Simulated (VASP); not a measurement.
# ScIn in VASP: further runs

Aim: see how the results for ScIn move with the level of theory and the settings. Levels: PBE+D3(BJ), PBE+D4. Tasks: relaxation of the atoms.

Program: VASP 6.6.1. These are calculated values, not measurements. Logs are shortened: lines on timing, memory, paths and dates and some standing lists are left out, and cuts for length are marked.

## 1. The structure

The cell holds a slab with vacuum, 6 atoms: a = 3.195 Å, b = 3.195 Å, c = 25.949 Å, α = 90.00°, β = 90.00°, γ = 90.00°.

## 2. Relaxation of the atoms, PBE+D3(BJ)

Contents of INCAR:

```
  PREC = Accurate
  ENCUT = 520
  EDIFF = 1E-6
  ISMEAR = -1
  SIGMA = 0.05
  LREAL = False
  LASPH = True
  NELM = 100
  ALGO = Fast
  ISIF = 2
  LWAVE = False
  LCHARG = False
  LDIPOL = True
  IDIPOL = 3
  DIPOL = 0.5 0.5 0.500
  GGA = PE
  IVDW = 12
  IBRION = 2
  NSW = 60
  EDIFFG = -0.005
```

Contents of KPOINTS:

```
Automatic mesh
0
Gamma
  6 6 1
```

Contents of POSCAR:

```
ScIn
1.0
    3.1949435800      0.0000000000      0.0000000000
    0.0000000000      3.1949435800      0.0000000000
    0.0000000000      0.0000000000     25.9493383500
In Sc
3 3
Selective dynamics
Direct
    0.5000000000      0.5000000000      0.2890247103  F F F
    0.5000000000      0.5000000000      0.4578049421  F F F
    0.5000000000      0.5000000000      0.6265851738  T T T
    0.0000000000      0.0000000000      0.3734148262  F F F
    0.0000000000      0.0000000000      0.5421950579  T T T
    0.0000000000      0.0000000000      0.7109752897  T T T
```

Potentials or basis: VASP PAW PBE potentials, release 64 (In_d, Sc_sv).

Started as:

```sh
$ cat potpaw_PBE.64/In_d/POTCAR potpaw_PBE.64/Sc_sv/POTCAR > POTCAR
$ mpirun -np 1 vasp_std > vasp.out
```

OUTCAR:

```text
PREC = Accurate
   ENCUT = 520
   EDIFF = 1E-6
   ISMEAR = -1
   LREAL = False
   LASPH = True
   NELM = 100
   ISIF = 2
   GGA = PE
   IVDW = 12
   IBRION = 2
   NSW = 60
   EDIFFG = -0.005
 IVDW          = 12

 ion  position               nearest neighbor table
   1  0.500  0.500  0.289-   4 3.15   4 3.15   4 3.15   4 3.15
   2  0.500  0.500  0.458-   5 3.15   5 3.15   5 3.15   5 3.15   4 3.15   4 3.15   4 3.15   4 3.15

   3  0.500  0.500  0.627-   5 3.15   6 3.15   5 3.15   6 3.15   5 3.15   6 3.15   5 3.15   6 3.15

   4  0.000  0.000  0.373-   1 3.15   2 3.15   1 3.15   2 3.15   1 3.15   2 3.15   1 3.15   2 3.15

   5  0.000  0.000  0.542-   2 3.15   2 3.15   2 3.15   2 3.15   3 3.15   3 3.15   3 3.15   3 3.15

   6  0.000  0.000  0.711-   3 3.15   3 3.15   3 3.15   3 3.15

  LATTYP: Found a simple tetragonal cell.
 ALAT       =     3.1949435800
 C/A-ratio  =     8.1220020636

  Lattice vectors:

 A1 = (   3.1949435800,   0.0000000000,   0.0000000000)
 A2 = (   0.0000000000,   3.1949435800,   0.0000000000)
 A3 = (   0.0000000000,   0.0000000000,  25.9493383500)

Analysis of symmetry for initial positions (statically):
=====================================================================
 Subroutine PRICEL returns:
 Original cell was already a primitive cell.

 Routine SETGRP: Setting up the symmetry group for a
 simple tetragonal supercell.

 Subroutine GETGRP returns: Found  8 space group operations
 (whereof  8 operations were pure point group operations)
 out of a pool of 16 trial point group operations.

The static configuration has the point symmetry C_4v.

Analysis of symmetry for dynamics (positions and initial velocities):
=====================================================================
 Subroutine PRICEL returns:
 Original cell was already a primitive cell.

 Routine SETGRP: Setting up the symmetry group for a
 simple tetragonal supercell.

 Subroutine GETGRP returns: Found  8 space group operations
 (whereof  8 operations were pure point group operations)
 out of a pool of 16 trial point group operations.

The dynamic configuration has the point symmetry C_4v.

Analysis of constrained symmetry for selective dynamics:
=====================================================================
 Subroutine PRICEL returns:
 Original cell was already a primitive cell.

 Routine SETGRP: Setting up the symmetry group for a
 simple tetragonal supercell.

 Subroutine GETGRP returns: Found  8 space group operations
 (whereof  8 operations were pure point group operations)
 out of a pool of 16 trial point group operations.

The constrained configuration has the point symmetry C_4v.

 Subroutine INISYM returns: Found  8 space group operations
 (whereof  8 operations are pure point group operations),
 and found     1 'primitive' translations

----------------------------------------------------------------------------------------

                                     Primitive cell

  volume of cell :     264.8821

  direct lattice vectors                    reciprocal lattice vectors
     3.194943580  0.000000000  0.000000000     0.312994573  0.000000000  0.000000000
     0.000000000  3.194943580  0.000000000     0.000000000  0.312994573  0.000000000
     0.000000000  0.000000000 25.949338350     0.000000000  0.000000000  0.038536628

  length of vectors
     3.194943580  3.194943580 25.949338350     0.312994573  0.312994573  0.038536628

  position of ions in fractional coordinates (direct lattice)
     0.500000000  0.500000000  0.289024710
     0.500000000  0.500000000  0.457804942
     0.500000000  0.500000000  0.626585174
     0.000000000  0.000000000  0.373414826
     0.000000000  0.000000000  0.542195058
     0.000000000  0.000000000  0.710975290

  ion indices of the primitive-cell ions
   primitive index   ion index
                 1           1
                 2           2
                 3           3
                 4           4
                 5           5
                 6           6

----------------------------------------------------------------------------------------

 KPOINTS: Automatic mesh

Automatic generation of k-mesh.
 Grid dimensions read from file:
 generate k-points for:    6    6    1

 Generating k-lattice:

  Cartesian coordinates                     Fractional coordinates (reciprocal lattice)
     0.052165762  0.000000000  0.000000000     0.166666667  0.000000000  0.000000000
     0.000000000  0.052165762  0.000000000     0.000000000  0.166666667  0.000000000
     0.000000000  0.000000000  0.038536628     0.000000000  0.000000000  1.000000000

  Length of vectors
     0.052165762  0.052165762  0.038536628

  Shift w.r.t. Gamma in fractional coordinates (k-lattice)
     0.000000000  0.000000000  0.000000000

 Subroutine IBZKPT returns following result:
 ===========================================

 Found     10 irreducible k-points:

 Following reciprocal coordinates:
            Coordinates               Weight
  0.000000  0.000000  0.000000      1.000000
  0.166667  0.000000  0.000000      4.000000
  0.333333  0.000000  0.000000      4.000000
  0.500000  0.000000  0.000000      2.000000
  0.166667  0.166667  0.000000      4.000000
  0.333333  0.166667  0.000000      8.000000
  0.500000  0.166667  0.000000      4.000000
  0.333333  0.333333  0.000000      4.000000
  0.500000  0.333333  0.000000      4.000000
  0.500000  0.500000  0.000000      1.000000
   k-points           NKPTS =     10   k-points in BZ     NKDIM =     10   number of bands    NBANDS=     43
   number of dos      NEDOS =    301   number of ions     NIONS =      6
   total plane-waves  NPLWV = 112896
   dimension x,y,z NGX =    24 NGY =   24 NGZ =  196
   dimension x,y,z NGXF=    48 NGYF=   48 NGZF=  392
   ions per type =               3   3
   NGX,Y,Z   is equivalent  to a cutoff of  12.49, 12.49, 12.56 a.u.
   NGXF,Y,Z  is equivalent  to a cutoff of  24.98, 24.98, 25.11 a.u.
 SYSTEM =  unknown system
   PREC   = accura    normal or accurate (medium, high low for compatibility)
   ISTART =      0    job   : 0-new  1-cont  2-samecut
   ICHARG =      2    charge: 1-file 2-atom 10-const
   ISPIN  =      1    spin polarized calculation?
   LNONCOLLINEAR =      F non collinear calculations
   LSORBIT =      F    spin-orbit coupling
   LASPH  =      T    aspherical Exc in radial PAW
   ENCUT  =  520.0 eV  38.22 Ry    6.18 a.u.   5.94  5.94 48.25*2*pi/ulx,y,z
   NELM   =    100;   NELMIN=  2; NELMDL= -5     # of ELM steps
   EDIFF  = 0.1E-05   stopping-criterion for ELM
   LREAL  =      F    real-space projection
   EDIFFG = -.5E-02   stopping-criterion for IOM
   NSW    =     60    number of steps for IOM
   IBRION =      2    ionic relax: 0-MD 1-quasi-New 2-CG
   NFREE  =      1    steps in history (QN), initial steepest desc. (CG)
   ISIF   =      2    stress and relaxation
   ISYM   =      2    0-nonsym 1-usesym 2-fastsym
   POTIM  = 0.5000    time-step for ionic-motion
   TEBEG  =    0.0;   TEEND  =   0.0 temperature during run
   PSTRESS=    0.0 pullay stress
   NELECT =      72.0000    total number of electrons
   NUPDOWN=      -1.0000    fix difference up-down
   EMIN   =  10.00;   EMAX   =-10.00  energy-range for DOS
   EFERMI =   0.00;   METHOD = LEGACY
   ISMEAR =    -1;   SIGMA  =   0.05  broadening in eV -4-tet -1-fermi 0-gaus
   EFERMI_NEDOS =   21; number of points for ismear=-14 and -15
   IALGO  =     68    algorithm
   IMIX   =      4    mixing-type and parameters
     AMIX     =   0.40;   BMIX     =  1.00
     AMIX_MAG =   1.60;   BMIX_MAG =  1.00
  volume/ion in A,a.u.               =      44.15       297.92
  Fermi-wavevector in a.u.,A,eV,Ry     =   1.060477  2.004012 15.301281  1.124612
  Thomas-Fermi vector in A             =   2.195860
   LORBIT       =      0    0 simple, 1 ext, 2 COOP (PROOUT), +10 PAW based schemes
   GGA     = PE    functional components
   LHFCALC =     F    Hartree Fock is set to
   AEXX    =    0.0000 exact exchange contribution
   IVDW    =    12    specifies the selected vdW correction
   LEPSILON=     F    determine dielectric tensor
   LRPA    =     F    only Hartree local field effects (RPA)
 conjugate gradient relaxation of ions
 non-spin polarized calculation
 RMM-DIIS sequential band-by-band and
  energy-cutoff  :      520.00
  volume of cell :      264.88
 maximum number of plane-waves:      7216
 NGX is ok and might be reduce to    24
   NGX = 11   NGY = 11   NGZ = 97

--------------------------------------- Ionic step        1  -------------------------------------------

 number of electron      72.0000027 magnetization

 Free energy of the ion-electron system (eV)
  ---------------------------------------------------
  ext. energy  EPLUGINS =         0.00000000
  ---------------------------------------------------
  free energy    TOTEN  =       -27.23977114 eV

  energy without entropy =      -27.16497700  energy(sigma->0) =      -27.20237407

------------------------ aborting loop because EDIFF is reached ----------------------------------------

 Edisp (eV)   -1.99649

 E8    (eV) :    -1.0069
[... 117 lines left out ...]
  FREE ENERGIE OF THE ION-ELECTRON SYSTEM (eV)
  ---------------------------------------------------
  free  energy   TOTEN  =       -29.2417261619 eV

  energy  without entropy=      -29.1666489199  energy(sigma->0) =      -29.20418754

 vacuum level on the upper side and lower side of the slab       (xc-potential included)        -0.398        -0.028

 dipolmoment           0.000000      0.000000      0.005468 electrons x Angstroem

[... ionic steps 4 to 11 ...]

--------------------------------------- Ionic step       12  -------------------------------------------

 number of electron      72.0000040 magnetization

------------------------ aborting loop because EDIFF is reached ----------------------------------------
[... 83 lines left out ...]
--------------------------------------- Ionic step       14  -------------------------------------------

 number of electron      72.0000040 magnetization

 dipolmoment           0.000000      0.000000     -0.017313 electrons x Angstroem

 Free energy of the ion-electron system (eV)
  ---------------------------------------------------
  ext. energy  EPLUGINS =         0.00000000
  ---------------------------------------------------
  free energy    TOTEN  =       -27.23034608 eV

  energy without entropy =      -27.15572693  energy(sigma->0) =      -27.19303651

 E-fermi :   1.6220     XC(G=0):  -6.1264

 val. band max:        1.6142086002   @ k =   0.3333   0.3333   0.0000
 cond. band min:       1.6290668197   @ k =   0.5000   0.1667   0.0000
 fundamental gap:      0.0148582195
 Fermi energy:         1.6220237000

 k-point     1 :       0.0000    0.0000    0.0000
  band No.  band energies     occupation
      1     -48.4355      2.00000
      2     -48.1168      2.00000
      3     -48.0951      2.00000
      4     -27.1976      2.00000
      5     -26.8751      2.00000
      6     -26.8751      2.00000
[... 449 lines left out ...]
     42       2.9427      0.00000
     43       3.6559      0.00000

------------------------ aborting loop because EDIFF is reached ----------------------------------------

 vacuum level on the upper side and lower side of the slab       (xc-potential included)        -0.191         0.136

 Edisp (eV)   -2.02293

 E8    (eV) :    -1.0208

  FORCE on cell =-STRESS in cart. coord.  units (eV):
  Direction    XX          YY          ZZ          XY          YZ          ZX
  --------------------------------------------------------------------------------------
  -------------------------------------------------------------------------------------
  Total      -1.60936    -1.60936    -1.06254     0.00000    -0.00000     0.00000
  in kB      -9.73442    -9.73442    -6.42691     0.00000    -0.00000     0.00000
  external pressure =       -8.63 kB  Pullay stress =        0.00 kB
[... 21 lines left out ...]
  FREE ENERGIE OF THE ION-ELECTRON SYSTEM (eV)
  ---------------------------------------------------
  free  energy   TOTEN  =       -29.2532768567 eV

  energy  without entropy=      -29.1786577119  energy(sigma->0) =      -29.21596728

 reached required accuracy - stopping structural energy minimisation

 vacuum level on the upper side and lower side of the slab         5.333         5.701
```

Wall time 16 min (1 thread of AMD EPYC 9R45 (Zen 5), shared host); peak memory 0.37 GiB.

What came out:

```yaml
Free_energy: -29.2533 eV
Energy_gained_by_relaxing: 2.8 meV/atom
Ionic_steps: 14
Band_gap_on_the_k_mesh: none (metal or under the smearing width)
Dispersion_energy_per_atom: -0.337 eV
```

Step by step:
```
step  energy change (eV)  largest force (eV/Å)  pressure (GPa)
   1              0.0000                0.3321           -1.37
   2             -0.0019                0.3322           -1.35
   3             -0.0055                0.3322           -1.27
   4             -0.0026                0.3327           -1.08
   5             -0.0060                0.3307           -1.22
   6             -0.0083                0.3285           -1.18
   7             -0.0109                0.3248           -1.11
   8             -0.0104                0.3163           -0.97
   9             -0.0116                0.3216           -1.05
  10             -0.0139                0.3263           -1.00
  11             -0.0170                0.3404           -0.86
  12             -0.0170                0.3413           -0.86
  13             -0.0170                0.3392           -0.86
  14             -0.0170                0.3409           -0.86
```

Final structure:
```
CELL_PARAMETERS angstrom
3.19494 0.00000 0.00000
0.00000 3.19494 0.00000
0.00000 0.00000 25.94934
ATOMIC_POSITIONS crystal
In 0.50000 0.50000 0.28902
In 0.50000 0.50000 0.45780
In 0.50000 0.50000 0.62248
Sc 0.00000 0.00000 0.37341
Sc 0.00000 0.00000 0.54019
Sc 0.00000 0.00000 0.70402
```

## 3. Relaxation of the atoms, PBE+D4

INCAR: that of step 2 with these lines changed.

```diff
@@ -16,3 +16,3 @@
   GGA = PE
-  IVDW = 12
+  IVDW = 13
   IBRION = 2
```

KPOINTS is that of step 2.

POSCAR is that of step 2.

Potentials or basis: VASP PAW PBE potentials, release 64 (In_d, Sc_sv).

Started as:

```sh
$ cat potpaw_PBE.64/In_d/POTCAR potpaw_PBE.64/Sc_sv/POTCAR > POTCAR
$ mpirun -np 1 vasp_std > vasp.out
```

It took 17 min on 1 thread of AMD EPYC 9R45 (Zen 5), shared host; peak memory 0.36 GiB.

The run converged. Its results:

| Item | Value |
| --- | --- |
| Free energy | -28.9953 eV |
| Energy gained by relaxing | 2.2 meV/atom |
| Ionic steps | 15 |
| Band gap on the k mesh | none (metal or under the smearing width) |
| Dispersion energy per atom | -0.294 eV |

The path:
| step | energy change (eV) | largest force (eV/Å) | pressure (GPa) |
| --- | --- | --- | --- |
| 1 | 0.0000 | 0.3319 | -1.19 |
| 2 | -0.0015 | 0.3318 | -1.17 |
| 3 | -0.0043 | 0.3317 | -1.09 |
| 4 | -0.0017 | 0.3310 | -0.93 |
| 5 | -0.0047 | 0.3299 | -1.05 |
| 6 | -0.0063 | 0.3277 | -1.02 |
| 7 | -0.0079 | 0.3251 | -0.98 |
| 8 | -0.0083 | 0.3187 | -0.88 |
| 9 | -0.0086 | 0.3221 | -0.93 |
| 10 | -0.0103 | 0.3247 | -0.89 |
| 11 | -0.0120 | 0.3304 | -0.82 |
| 12 | -0.0128 | 0.3418 | -0.70 |
| 13 | -0.0130 | 0.3376 | -0.74 |
| 14 | -0.0130 | 0.3379 | -0.73 |
| 15 | -0.0130 | 0.3374 | -0.74 |

Final structure:
```
In Sc
1.0
     3.19494    0.00000    0.00000
     0.00000    3.19494    0.00000
     0.00000    0.00000   25.94934
In Sc
3 3
Cartesian
  1.5975 1.5975 7.5000
  1.5975 1.5975 11.8797
  1.5975 1.5975 16.1663
  0.0000 0.0000 9.6899
  0.0000 0.0000 14.0251
  0.0000 0.0000 18.2897
```

Levels at points of the mesh, in eV from the Fermi level:
| k point | band 33 | band 34 | band 35 | band 36 | band 37 | band 38 | band 39 | band 40 |
| --- | --- | --- | --- | --- | --- | --- | --- | --- |
| (0.00, 0.00, 0.00) | -1.69 | -0.19 | -0.15 | -0.14 | -0.10 | 0.23 | 0.81 | 1.22 |
| (0.50, 0.00, 0.00) | -2.50 | -1.40 | -1.15 | -0.46 | -0.02 | 0.14 | 0.15 | 0.29 |
| (0.50, 0.50, 0.00) | -1.47 | -1.47 | -0.64 | -0.64 | -0.38 | 0.78 | 0.91 | 0.99 |
